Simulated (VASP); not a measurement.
# Ba15Sb8O4 (a cell with a defect) in VASP: a series of runs, part 2 of 2

VASP 6.6.1. Earlier steps stand in the parts before.

### 3 Single point, HSE06

POSCAR

```
Ba15Sb8O4
1.0
    0.0000000000    -10.4066878700      0.0000000000
   10.4066878700      0.0000000000      0.0000000000
   -2.6016719700      2.6016719700      9.0379954000
Ba Sb O
15 8 4
Direct
    0.1716090500      0.1484902300      0.6789253500
    0.3377712500      0.3246810300      0.3552017800
    0.0157087300      0.2243104900      0.0001814800
    0.3486940600      0.8579887400      0.3458360800
    0.1737105100      0.6892167100      0.6699789000
    0.2452702700      0.4988048500     -0.0044500600
    0.0160749800      0.7694995000     -0.0017359700
    0.8573603700      0.3427838600      0.3668450800
    0.6720111100      0.1756980800      0.6764201400
    0.7493724900      0.0018925700      0.0037114200
    0.4850266100      0.2268091600      0.0033134500
    0.8359159100      0.8407552300      0.3516968600
    0.6664851000      0.6640433700      0.6696522400
    0.7469890600      0.5000114200      0.0039901900
    0.4850084800      0.7675655700     -0.0054276600
    0.4246094400      0.4245002100      0.7290313500
    0.0622158900      0.0744967200      0.2876709000
    0.4387227200      0.9275996100      0.7149134300
    0.0694511500      0.5685611900      0.2658931500
    0.9284928600      0.4296807000      0.7376231600
    0.5823951300      0.0708968300      0.2833178800
    0.9145179400      0.9247032700      0.7191592900
    0.5605867000      0.5697462900      0.2644371900
    0.2349119100      0.2485363000     -0.0480708900
    0.2340002200      0.7229241500     -0.0586442800
    0.7327940200      0.2348653400     -0.0459734400
    0.7317756700      0.7353126200     -0.0497787300
```

INCAR.step1

```
SYSTEM = Ba15Sb8O4
ALGO     = Normal         ! electronic algorithm
EDIFF    = 1E-5           ! SCF threshold, eV
ENCUT    = 520            ! plane-wave cutoff, eV
GGA      = PE             ! functional
ISIF     = 2              ! what is computed and relaxed
ISMEAR   = -1             ! smearing method
LASPH    = .TRUE.         ! aspherical terms in the spheres
LCHARG   = .FALSE.        ! write CHGCAR
LREAL    = Auto         
LUSENCCL = .FALSE.      
LWAVE    = .TRUE.         ! write WAVECAR
NBANDS   = 126            ! bands
NELM     = 60             ! most SCF steps
PREC     = Accurate       ! precision mode
SIGMA    = 0.01           ! smearing width, eV
```

INCAR.step2

```
SYSTEM = Ba15Sb8O4
ALGO     = Normal         ! electronic algorithm
EDIFF    = 1E-6           ! SCF threshold, eV
ENCUT    = 520            ! plane-wave cutoff, eV
GGA      = PE             ! functional
HFSCREEN = 0.2079         ! screening, 1/A
ISIF     = 2              ! what is computed and relaxed
ISMEAR   = -1             ! smearing method
ISTART   = 1            
LASPH    = .TRUE.         ! aspherical terms in the spheres
LCHARG   = .FALSE.        ! write CHGCAR
LHFCALC  = .TRUE.         ! exact exchange
LREAL    = Auto         
LUSENCCL = .FALSE.      
LWAVE    = .FALSE.        ! write WAVECAR
NBANDS   = 126            ! bands
NELM     = 60             ! most SCF steps
PREC     = Accurate       ! precision mode
PRECFOCK = Fast         
SIGMA    = 0.01           ! smearing width, eV
```

KPOINTS

```
k-points
0
G
  1 1 1
  0 0 0
```

Potentials or basis: VASP PAW PBE potentials, release 64 (Ba_sv, Sb, O).

On the command line:

```
> cat potpaw_PBE.64/Ba_sv/POTCAR potpaw_PBE.64/Sb/POTCAR potpaw_PBE.64/O/POTCAR > POTCAR
> cp INCAR.step1 INCAR
> mpirun -np 1 vasp_gam > vasp.out
> cp INCAR.step2 INCAR
> mpirun -np 1 vasp_gam > vasp.out
```

OUTCAR:

```text
SYSTEM = Ba15Sb8O4
   EDIFF = 1E-6
   ENCUT = 520
   GGA = PE
   HFSCREEN = 0.2079
   ISIF = 2
   ISMEAR = -1
   ISTART = 1
   LASPH = .TRUE.
   LHFCALC = .TRUE.
   LREAL = Auto
   NELM = 60
   PREC = Accurate
   PRECFOCK = Fast

 ion  position               nearest neighbor table
   1  0.172  0.148  0.679-  24 2.49  17 3.55  18 3.61  22 3.71  16 3.74  11 3.80   3 3.80  20 3.90
                             6 4.02   4 4.59  12 4.61   8 4.69   2 4.73
   2  0.338  0.325  0.355-  16 3.38  17 3.68  21 3.73  19 3.86  23 3.87  11 4.01   3 4.03   6 4.26
                             9 4.59  13 4.71   1 4.73
   3  0.016  0.224  0.000-  24 2.47  26 2.86  17 3.48  22 3.50  10 3.62  20 3.69   6 3.74  19 3.76
                             1 3.80  14 4.01   9 4.02   2 4.03   8 4.22   7 4.73
   4  0.349  0.858  0.346-  18 3.34  21 3.56  17 3.75  23 3.76  15 3.94  19 3.96   7 4.05   6 4.25
                             1 4.59   9 4.60   5 4.74
   5  0.174  0.689  0.670-  25 2.48  18 3.57  19 3.66  22 3.68  15 3.79  16 3.84   7 3.88  20 4.01
                             6 4.08  12 4.61   8 4.66   4 4.74
   6  0.245  0.499  0.996-  25 2.52  24 2.52  20 3.51  16 3.52  19 3.52  23 3.55   7 3.69   3 3.74
                            15 3.75  11 3.78   1 4.02   5 4.08   4 4.25   2 4.26
[... 272 lines left out ...]
      5     -27.0728      2.00000
      6     -26.9986      2.00000
[... 111 lines left out ...]
    118       5.2964      0.00000
    119       5.3258      0.00000
 [bands above 119 left out]

------------------------ aborting loop because EDIFF is reached ----------------------------------------

  FORCE on cell =-STRESS in cart. coord.  units (eV):
  Direction    XX          YY          ZZ          XY          YZ          ZX
  --------------------------------------------------------------------------------------
  -------------------------------------------------------------------------------------
  Total        8.7593621      2.0004169     18.1796670     -1.1893565      0.7871338     -0.6774434
  in kB       14.3379112      3.2744165     29.7576981     -1.9468185      1.2884334     -1.1088848
  external PRESSURE =      15.7900086 kB  Pullay stress =       0.0000000 kB

 VOLUME and BASIS-vectors are now :
 -----------------------------------------------------------------------------
  energy-cutoff  :      520.00
  volume of cell :      978.81
      direct lattice vectors                 reciprocal lattice vectors
     0.000000000-10.406687870  0.000000000     0.000000000 -0.096092053  0.027661001
    10.406687870  0.000000000  0.000000000     0.096092053  0.000000000  0.027661001
    -2.601671970  2.601671970  9.037995400    -0.000000000  0.000000000  0.110644004

 POSITION                                       TOTAL-FORCE (eV/Angst)
 -----------------------------------------------------------------------------------
     -0.22105     -0.01954      6.13612        -0.060417      0.025495     -0.284317
      2.45474     -2.59096      3.21031        -0.017548     -0.009209     -0.042116
      2.33386     -0.16300      0.00164        -0.057966      0.140766      0.078662
      8.02907     -2.72900      3.12566         0.016429      0.018922     -0.025428
      5.42940     -0.06469      6.05527         0.027070      0.023399     -0.273276
      2.60081      0.03764      8.99778        -0.005205     -0.010383      0.143916
[... 19 lines left out ...]
     -0.03789     -5.14389      8.62249         0.061400     -0.024513      0.183656
      5.18000     -5.14320      8.58810         0.010941     -0.033161      0.165448
 -----------------------------------------------------------------------------------
    total drift:                                0.008435      0.013531     -0.013650

  FREE ENERGIE OF THE ION-ELECTRON SYSTEM (eV)
  ---------------------------------------------------
  free  energy   TOTEN  =      -136.8901458731 eV

  energy  without entropy=     -136.8901452270  energy(sigma->0) =     -136.89014555
```

OUTCAR.step1:

```text
SYSTEM = Ba15Sb8O4
   EDIFF = 1E-5
   ENCUT = 520
   GGA = PE
   ISIF = 2
[... 425 lines left out ...]
      5.42940     -0.06469      6.05527         0.054228      0.004846     -0.402694
      2.60081      0.03764      8.99778         0.004443     -0.004404      0.167343
[... 19 lines left out ...]
     -0.03789     -5.14389      8.62249         0.085703     -0.016378      0.137259
      5.18000     -5.14320      8.58810        -0.013540     -0.047090      0.113182
 -----------------------------------------------------------------------------------
    total drift:                                0.009771      0.002111     -0.012426

  FREE ENERGIE OF THE ION-ELECTRON SYSTEM (eV)
  ---------------------------------------------------
  free  energy   TOTEN  =      -118.5660570498 eV

  energy  without entropy=     -118.5453538622  energy(sigma->0) =     -118.55570546
```

Wall time 3.7 min (1 × NVIDIA H100 80GB with 1 thread of Intel Xeon Platinum 8481C at 2.70GHz (Sapphire Rapids), shared host); peak memory 1.7 GiB.

Results:

```yaml
Free_energy: -136.8901 eV
Pressure: 1.6 GPa
Largest_force: 0.308 eV/Å
```

Forces on the atoms (eV/Å):
```
Ba  -0.060  0.025 -0.284
Ba  -0.018 -0.009 -0.042
Ba  -0.058  0.141  0.079
Ba   0.016  0.019 -0.025
Ba   0.027  0.023 -0.273
Ba  -0.005 -0.010  0.144
Ba   0.065  0.150  0.074
Ba  -0.018  0.031 -0.022
Ba  -0.054  0.018 -0.303
Ba  -0.050 -0.015  0.090
Ba  -0.046 -0.060  0.079
Ba   0.019 -0.005  0.001
Ba   0.008  0.014 -0.266
Ba  -0.024 -0.020  0.102
Ba   0.061 -0.040  0.071
Sb   0.046 -0.024 -0.065
Sb  -0.017 -0.036  0.041
Sb  -0.009 -0.002 -0.064
Sb  -0.005 -0.008  0.051
Sb   0.025 -0.028 -0.057
Sb   0.025  0.006  0.054
Sb   0.009 -0.036 -0.062
Sb  -0.029  0.003  0.044
O   -0.098 -0.043  0.144
O    0.117 -0.036  0.142
O    0.061 -0.025  0.184
O    0.011 -0.033  0.165
```

Stress tensor (GPa, compression positive):
```
 1.43 -0.19 -0.11
-0.19  0.33  0.13
-0.11  0.13  2.98
```

Caveat: the k points lie up to 0.70 Å⁻¹ apart; the PAW data sets were made with another functional, which shifts forces and pressure a little.
